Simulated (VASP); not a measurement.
# Mg15ZrO16 (a cell with a defect) in VASP: notebook

The runs below take Mg15ZrO16 (a cell with a defect) through single point, with PBE.

All numbers are computed with VASP 6.6.1; they aren't measurements. Logs are shortened: lines on timing, memory, paths and dates and some standing lists are left out, and cuts for length are marked.

## 1. The cell of the first run

The cell holds a defect, 32 atoms: a = 7.369 Å, b = 7.369 Å, c = 7.369 Å, α = 109.47°, β = 109.47°, γ = 109.47°.

## 2. Single point, PBE, collinear spin

File INCAR:

```
SYSTEM = Mg15ZrO16
PREC = Accurate
ENCUT = 520
EDIFF = 1E-6
ISMEAR = -1
SIGMA = 0.01
LREAL = Auto
LASPH = .True.
NELM = 200
ALGO = Normal
ISIF = 2
LWAVE = .False.
LCHARG = .False.
ISPIN = 2
MAGMOM = 0 0 0 0 0 0 0 0 0 0 0 0 0 0 0 0.35 0 0.03 -0.01 0 0 0.03 0 0.03 0 0 -0.01 0.03 0 0 0 0
LORBIT = 11
NUPDOWN = 1.0
LMAXMIX = 4
GGA = PE
NBANDS = 95
NELECT = 137.0
GGA_COMPAT = .False.
```

File KPOINTS:

```
Automatic mesh
0
Gamma
  1 1 1
  0 0 0
```

File POSCAR:

```
Mg15ZrO16
1.0
   -4.2543812303      4.2543812303      4.2543812303
    4.2543812303     -4.2543812303      4.2543812303
    4.2543812303      4.2543812303     -4.2543812303
Mg Zr O
15 1 16
Direct
   -0.0028360488     -0.0057095700     -0.0022656648
   -0.0046748351      0.2439091768      0.7401845668
   -0.0028139461      0.4998164798      0.5032651576
   -0.0046596119      0.7553198117      0.2516337550
    0.2497726531     -0.0003697184      0.7504278722
    0.2487462065      0.2439788128      0.5049432384
    0.2511046962      0.7554297657     -0.0039617226
    0.5025298146      0.0049979127      0.5032099470
    0.5043476928      0.2440334932      0.2493577834
    0.5024913253      0.4996075916     -0.0022554169
    0.5043795091      0.7553324954      0.7606914748
    0.7499112798     -0.0003518770      0.2505348405
    0.7396200181      0.2439567597     -0.0039890896
    0.7499147584      0.4996575543      0.7505506938
    0.7597692174      0.7551488025      0.5048572313
    0.2496998705      0.4996482042      0.2503508058
   -0.0001818685     -0.0003751395      0.5004570223
   -0.0091809080      0.2405387982      0.2504028470
    0.0006334315      0.4996346179      0.0012909454
   -0.0021176936      0.7476811962      0.7504823760
    0.2498559255     -0.0003273365      0.2505295756
    0.2496888630      0.2405181240     -0.0085956419
    0.2497861742      0.4995823662      0.7504691937
    0.2498508500      0.7586923379      0.5095649307
    0.4997945550     -0.0003940150      0.0004618076
    0.5017288823      0.2515594107      0.7504641200
    0.4989478828      0.4996817378      0.4996409709
    0.5088879657      0.7587745208      0.2505662572
    0.7498340198     -0.0003186668      0.7505143874
    0.7498557956      0.2515972455      0.5023990104
    0.7497362551      0.4996043977      0.2504577692
    0.7497991596      0.7477195676     -0.0014102507
```

Potentials or basis: VASP PAW PBE potentials, release 64 (Mg, Zr_sv, O).

Started as:

```console
$ cat potpaw_PBE.64/Mg/POTCAR potpaw_PBE.64/Zr_sv/POTCAR potpaw_PBE.64/O/POTCAR > POTCAR
$ mpirun -np 1 vasp_gam > vasp.out
```

OUTCAR:

```text
SYSTEM = Mg15ZrO16
   PREC = Accurate
   ENCUT = 520
   EDIFF = 1E-6
   ISMEAR = -1
   LREAL = Auto
   LASPH = .True.
   NELM = 200
   ISIF = 2
   ISPIN = 2
   LORBIT = 11
   NUPDOWN = 1.0
   GGA = PE
   NELECT = 137.0

 ion  position               nearest neighbor table
   1  0.997  0.994  0.998-  20 2.10  32 2.11  29 2.13  21 2.13  22 2.15  18 2.15  11 2.97   7 2.97
                            15 2.97   4 2.97  14 2.98   5 3.01  12 3.01  16 3.04   2 3.05   9 3.05
   2  0.995  0.244  0.740-  17 2.08  30 2.09  23 2.13  29 2.13  22 2.17  19 2.18   6 2.94  15 2.94
                            12 2.95   8 2.97   3 2.97   5 3.00  14 3.02  10 3.05   1 3.05  16 3.07
   3  0.997  0.500  0.503-  20 2.10  30 2.10  23 2.13  31 2.13  24 2.15  18 2.15  15 2.97   7 2.97
                             2 2.97   9 2.97  14 2.98   5 3.01  12 3.01  16 3.04   4 3.05  11 3.05
   4  0.995  0.755  0.252-  17 2.08  32 2.09  21 2.13  31 2.13  24 2.17  19 2.18   6 2.94  15 2.94
                            12 2.95  10 2.97   1 2.97   5 3.00  14 3.02   3 3.05   8 3.05  16 3.07
   5  0.250  1.000  0.750-  24 2.05  22 2.05  17 2.13  25 2.13  26 2.14  20 2.14   7 2.95   6 2.95
                            13 2.95  15 2.95   2 3.00   4 3.00  11 3.00   9 3.00   3 3.01   1 3.01
   6  0.249  0.244  0.505-  17 2.08  26 2.09  21 2.13  23 2.13  18 2.17  27 2.18   4 2.94   2 2.94
                             5 2.95   8 2.97  10 2.97  12 3.00  14 3.02   1 3.05   3 3.05  16 3.07
   7  0.251  0.755  0.996-  25 2.08  20 2.09  21 2.13  23 2.13  28 2.17  19 2.18   9 2.94  11 2.94
                             5 2.95   3 2.97   1 2.97  12 3.00  14 3.02   8 3.05  10 3.05  16 3.07
   8  0.503  0.005  0.503-  26 2.10  30 2.10  29 2.13  21 2.13  28 2.15  24 2.15   6 2.97   2 2.97
                            13 2.97   9 2.97  14 2.98   5 3.01  12 3.01  16 3.04  15 3.05  11 3.05
   9  0.504  0.244  0.249-  25 2.08  30 2.09  31 2.13  21 2.13  22 2.17  27 2.18   7 2.94  13 2.94
[... 17 lines left out ...]
  19  0.001  0.500  0.001-  16 2.12  14 2.13   4 2.18  13 2.18   7 2.18   2 2.18
  20  0.998  0.748  0.750-   7 2.09  15 2.09   3 2.10   1 2.10  14 2.11   5 2.14
  21  0.250  1.000  0.251-   6 2.13   8 2.13   1 2.13   4 2.13   7 2.13   9 2.13
  22  0.250  0.241  0.991-   5 2.05   1 2.15  10 2.15   2 2.17   9 2.17  16 2.20
[... 8 lines left out ...]
  31  0.750  0.500  0.250-  10 2.13   9 2.13   3 2.13  15 2.13  13 2.13   4 2.13
  32  0.750  0.748  0.999-  11 2.09   4 2.09  10 2.10   1 2.11  14 2.11  12 2.14

  LATTYP: Found a body centered cubic cell.
 ALAT       =     8.5087624606

  Lattice vectors:

 A1 = (  -4.2543812303,   4.2543812303,   4.2543812303)
 A2 = (   4.2543812303,  -4.2543812303,   4.2543812303)
 A3 = (   4.2543812303,   4.2543812303,  -4.2543812303)

Analysis of symmetry for initial positions (statically):
=====================================================================
 Subroutine PRICEL returns:
 Original cell was already a primitive cell.

 Routine SETGRP: Setting up the symmetry group for a
 body centered cubic supercell.

 Subroutine GETGRP returns: Found  1 space group operations
 (whereof  1 operations were pure point group operations)
 out of a pool of 48 trial point group operations.

The static configuration has the point symmetry C_1 .

Analysis of symmetry for dynamics (positions and initial velocities):
=====================================================================
 Subroutine PRICEL returns:
 Original cell was already a primitive cell.

 Routine SETGRP: Setting up the symmetry group for a
 body centered cubic supercell.

 Subroutine GETGRP returns: Found  1 space group operations
 (whereof  1 operations were pure point group operations)
 out of a pool of 48 trial point group operations.

The dynamic configuration has the point symmetry C_1 .

Analysis of structural, dynamic, and magnetic symmetry:
=====================================================================
 Subroutine PRICEL returns:
 Original cell was already a primitive cell.

 Routine SETGRP: Setting up the symmetry group for a
 body centered cubic supercell.

 Subroutine GETGRP returns: Found  1 space group operations
 (whereof  1 operations were pure point group operations)
 out of a pool of 48 trial point group operations.

The overall configuration has the point symmetry C_1 .

 Subroutine INISYM returns: Found  1 space group operations
 (whereof  1 operations are pure point group operations),
 and found     1 'primitive' translations

----------------------------------------------------------------------------------------

                                     Primitive cell

  volume of cell :     308.0131

  direct lattice vectors                    reciprocal lattice vectors
    -4.254381230  4.254381230  4.254381230     0.000000000  0.117525904  0.117525904
     4.254381230 -4.254381230  4.254381230     0.117525904  0.000000000  0.117525904
     4.254381230  4.254381230 -4.254381230     0.117525904  0.117525904  0.000000000

  length of vectors
     7.368804446  7.368804446  7.368804446     0.166206727  0.166206727  0.166206727

  position of ions in fractional coordinates (direct lattice)
     0.997163951  0.994290430  0.997734335
     0.995325165  0.243909177  0.740184567
[... 103 lines left out ...]
 SYSTEM =  Mg15ZrO16
   PREC   = accura    normal or accurate (medium, high low for compatibility)
   ISTART =      0    job   : 0-new  1-cont  2-samecut
   ICHARG =      2    charge: 1-file 2-atom 10-const
   ISPIN  =      2    spin polarized calculation?
   LNONCOLLINEAR =      F non collinear calculations
   LSORBIT =      F    spin-orbit coupling
   LASPH  =      T    aspherical Exc in radial PAW
   ENCUT  =  520.0 eV  38.22 Ry    6.18 a.u.  13.70 13.70 13.70*2*pi/ulx,y,z
   NELM   =    200;   NELMIN=  2; NELMDL= -5     # of ELM steps
   EDIFF  = 0.1E-05   stopping-criterion for ELM
   LREAL  =      T    real-space projection
   EDIFFG = 0.1E-04   stopping-criterion for IOM
   NSW    =      0    number of steps for IOM
   IBRION =     -1    ionic relax: 0-MD 1-quasi-New 2-CG
   NFREE  =      0    steps in history (QN), initial steepest desc. (CG)
   ISIF   =      2    stress and relaxation
   ISYM   =      2    0-nonsym 1-usesym 2-fastsym
   POTIM  = 0.5000    time-step for ionic-motion
   TEBEG  =    0.0;   TEEND  =   0.0 temperature during run
   PSTRESS=    0.0 pullay stress
   NELECT =     137.0000    total number of electrons
   NUPDOWN=       1.0000    fix difference up-down
   EMIN   =  10.00;   EMAX   =-10.00  energy-range for DOS
   EFERMI =   0.00;   METHOD = LEGACY
   ISMEAR =    -1;   SIGMA  =   0.01  broadening in eV -4-tet -1-fermi 0-gaus
   EFERMI_NEDOS =   21; number of points for ismear=-14 and -15
   IALGO  =     38    algorithm
   IMIX   =      4    mixing-type and parameters
     AMIX     =   0.40;   BMIX     =  1.00
     AMIX_MAG =   1.60;   BMIX_MAG =  1.00
  volume/ion in A,a.u.               =       9.63        64.96
  Fermi-wavevector in a.u.,A,eV,Ry     =   1.249660  2.361515 21.247548  1.561651
  Thomas-Fermi vector in A             =   2.383691
   LORBIT       =     11    0 simple, 1 ext, 2 COOP (PROOUT), +10 PAW based schemes
   GGA     = PE    functional components
   LHFCALC =     F    Hartree Fock is set to
   AEXX    =    0.0000 exact exchange contribution
   IVDW    =     0    specifies the selected vdW correction
   LEPSILON=     F    determine dielectric tensor
   LRPA    =     F    only Hartree local field effects (RPA)
 spin polarized calculation
  energy-cutoff  :      520.00
  volume of cell :      308.01
 maximum number of plane-waves:      4196
 NGX is ok and might be reduce to    54
   NGX = 27   NGY = 27   NGZ = 27

 number of electron     137.0000045 magnetization       1.0000018

 Free energy of the ion-electron system (eV)
  ---------------------------------------------------
  ext. energy  EPLUGINS =         0.00000000
  ---------------------------------------------------
  free energy    TOTEN  =      -201.68414909 eV

  energy without entropy =     -201.67773142  energy(sigma->0) =     -201.68094026

 E-fermi :   3.8174     XC(G=0): -11.0703

 val. band max:        7.9236667878   @ k =   0.0000   0.0000   0.0000
 cond. band min:       7.9680375816   @ k =   0.0000   0.0000   0.0000
 fundamental gap:      0.0443707938
 Fermi energy:         7.9458521847

 spin component 1

 k-point     1 :       0.0000    0.0000    0.0000
  band No.  band energies     occupation
      1     -42.8078      1.00000
      2     -21.3801      1.00000
      3     -21.0989      1.00000
      4     -21.0855      1.00000
      5     -13.7134      1.00000
      6     -13.0500      1.00000
[... 72 lines left out ...]
     79      12.7373      0.00000
     80      12.7474      0.00000
 Fermi energy:         3.8174107977

 spin component 2

 k-point     1 :       0.0000    0.0000    0.0000
  band No.  band energies     occupation
      1     -42.4492      1.00000
      2     -21.2461      1.00000
      3     -20.5468      1.00000
      4     -20.5286      1.00000
      5     -13.6996      1.00000
      6     -13.0423      1.00000
[... 72 lines left out ...]
     79      12.7935      0.00000
     80      12.8569      0.00000
 [bands above 80 left out]

------------------------ aborting loop because EDIFF is reached ----------------------------------------

  FORCE on cell =-STRESS in cart. coord.  units (eV):
  Direction    XX          YY          ZZ          XY          YZ          ZX
  --------------------------------------------------------------------------------------
  -------------------------------------------------------------------------------------
  Total       -0.5959078     -3.4564202     -0.6067119     -0.0001658      0.0030284      0.4117622
  in kB       -3.0997058    -17.9790984     -3.1559049     -0.0008622      0.0157526      2.1418441
  external PRESSURE =      -8.0782363 kB  Pullay stress =       0.0000000 kB

 VOLUME and BASIS-vectors are now :
 -----------------------------------------------------------------------------
  energy-cutoff  :      520.00
  volume of cell :      308.01
      direct lattice vectors                 reciprocal lattice vectors
    -4.254381230  4.254381230  4.254381230     0.000000000  0.117525904  0.117525904
     4.254381230 -4.254381230  4.254381230     0.117525904  0.000000000  0.117525904
     4.254381230  4.254381230 -4.254381230     0.117525904  0.117525904  0.000000000

 POSITION                                       TOTAL-FORCE (eV/Angst)
 -----------------------------------------------------------------------------------
      4.23252      4.25697      4.22766        -0.069076      0.001674     -0.077442
     -0.04778      6.34584      2.12315        -0.010398     -0.024234      0.006039
      0.02508      4.25708      4.22774         0.032340      0.003280     -0.048236
      0.04941      2.09168      6.37743         0.017837     -0.025975     -0.009544
      6.38279      0.00243      2.12283         0.001209      0.001225      0.000200
      2.12794      2.16850     -0.05198         0.012136      0.020926     -0.016994
[... 24 lines left out ...]
      0.00139      2.12970      4.24963        -0.002524     -0.001099      0.008255
      4.23953      4.25723      2.12263        -0.008378      0.002728     -0.006226
 -----------------------------------------------------------------------------------
    total drift:                               -0.005531     -0.022515      0.020503

  FREE ENERGIE OF THE ION-ELECTRON SYSTEM (eV)
  ---------------------------------------------------
  free  energy   TOTEN  =      -201.6841490943 eV

  energy  without entropy=     -201.6777314247  energy(sigma->0) =     -201.68094026

 total charge

# of ion       s       p       d       tot
------------------------------------------
    1        0.138   0.170   0.075   0.383
    2        0.139   0.170   0.074   0.384
    3        0.138   0.169   0.075   0.382
    4        0.139   0.170   0.074   0.383
    5        0.140   0.181   0.076   0.397
    6        0.139   0.170   0.074   0.383
[... 24 lines left out ...]
   31        1.538   3.538   0.000   5.076
   32        1.539   3.553   0.000   5.091
--------------------------------------------------
tot         28.898  65.341   2.769  97.008

 magnetization (x)

# of ion       s       p       d       tot
------------------------------------------
    1        0.002  -0.000   0.002   0.003
    2        0.002   0.000   0.001   0.002
    3        0.001  -0.000   0.002   0.003
    4        0.002   0.000   0.001   0.002
    5        0.001  -0.000   0.001   0.002
    6        0.002   0.000   0.001   0.002
[... 24 lines left out ...]
   31        0.002  -0.002   0.000  -0.000
   32        0.001  -0.001   0.000   0.001
--------------------------------------------------
tot          0.054   0.046   0.580   0.680
```

Run time: 5.6 min. Hardware: 1 thread of Intel Xeon 8481C, shared host; peak memory 0.55 GiB.

What came out:

- Free energy: -201.6841 eV
- Largest force: 0.167 eV/Å
- Net moment: 1.00 μB per cell
- Site moments: Mg +0.00; Zr +0.58; O +0.00, +0.02, -0.01, -0.00 (each value once) μB
- Valence electrons inside the program's atomic spheres: Mg 0.38, 0.40 (each value once); Zr 9.86; O 5.10, 5.08, 5.09 (each value once)

Forces in eV/Å, atoms in the order of the input:
```
Mg  -0.069  0.002 -0.077
Mg  -0.010 -0.024  0.006
Mg   0.032  0.003 -0.048
Mg   0.018 -0.026 -0.010
Mg   0.001  0.001  0.000
Mg   0.012  0.021 -0.017
Mg  -0.010 -0.025  0.010
Mg   0.074 -0.001  0.075
Mg  -0.016  0.025  0.005
Mg  -0.040  0.000  0.041
Mg   0.013  0.023 -0.011
Mg   0.001 -0.005  0.002
Mg   0.006 -0.024 -0.015
Mg   0.000 -0.006 -0.001
Mg  -0.005  0.030  0.021
Zr   0.000  0.013 -0.005
O   -0.003 -0.001  0.002
O   -0.070  0.000  0.138
O    0.001  0.054  0.002
O   -0.006 -0.002 -0.008
O   -0.005 -0.004  0.004
O    0.142  0.003 -0.073
O    0.001 -0.002  0.009
O   -0.141  0.000  0.075
O    0.001 -0.002  0.007
O    0.009  0.003  0.003
O   -0.002 -0.054  0.002
O    0.074  0.000 -0.150
O   -0.005 -0.004  0.003
O    0.008  0.001  0.006
O   -0.003 -0.001  0.008
O   -0.008  0.003 -0.006
```

Caveat: the k points lie up to 1.04 Å⁻¹ apart, too coarse for converged energies, forces and pressures; the cell carries a net charge on a neutralising background, which shifts energy and pressure; the cell is charged against a uniform background, so pressure and absolute levels hang on convention; the total moment is fixed, so each spin has its own Fermi level and the state may be an excited one.

(Continued in part 2 of 2.)
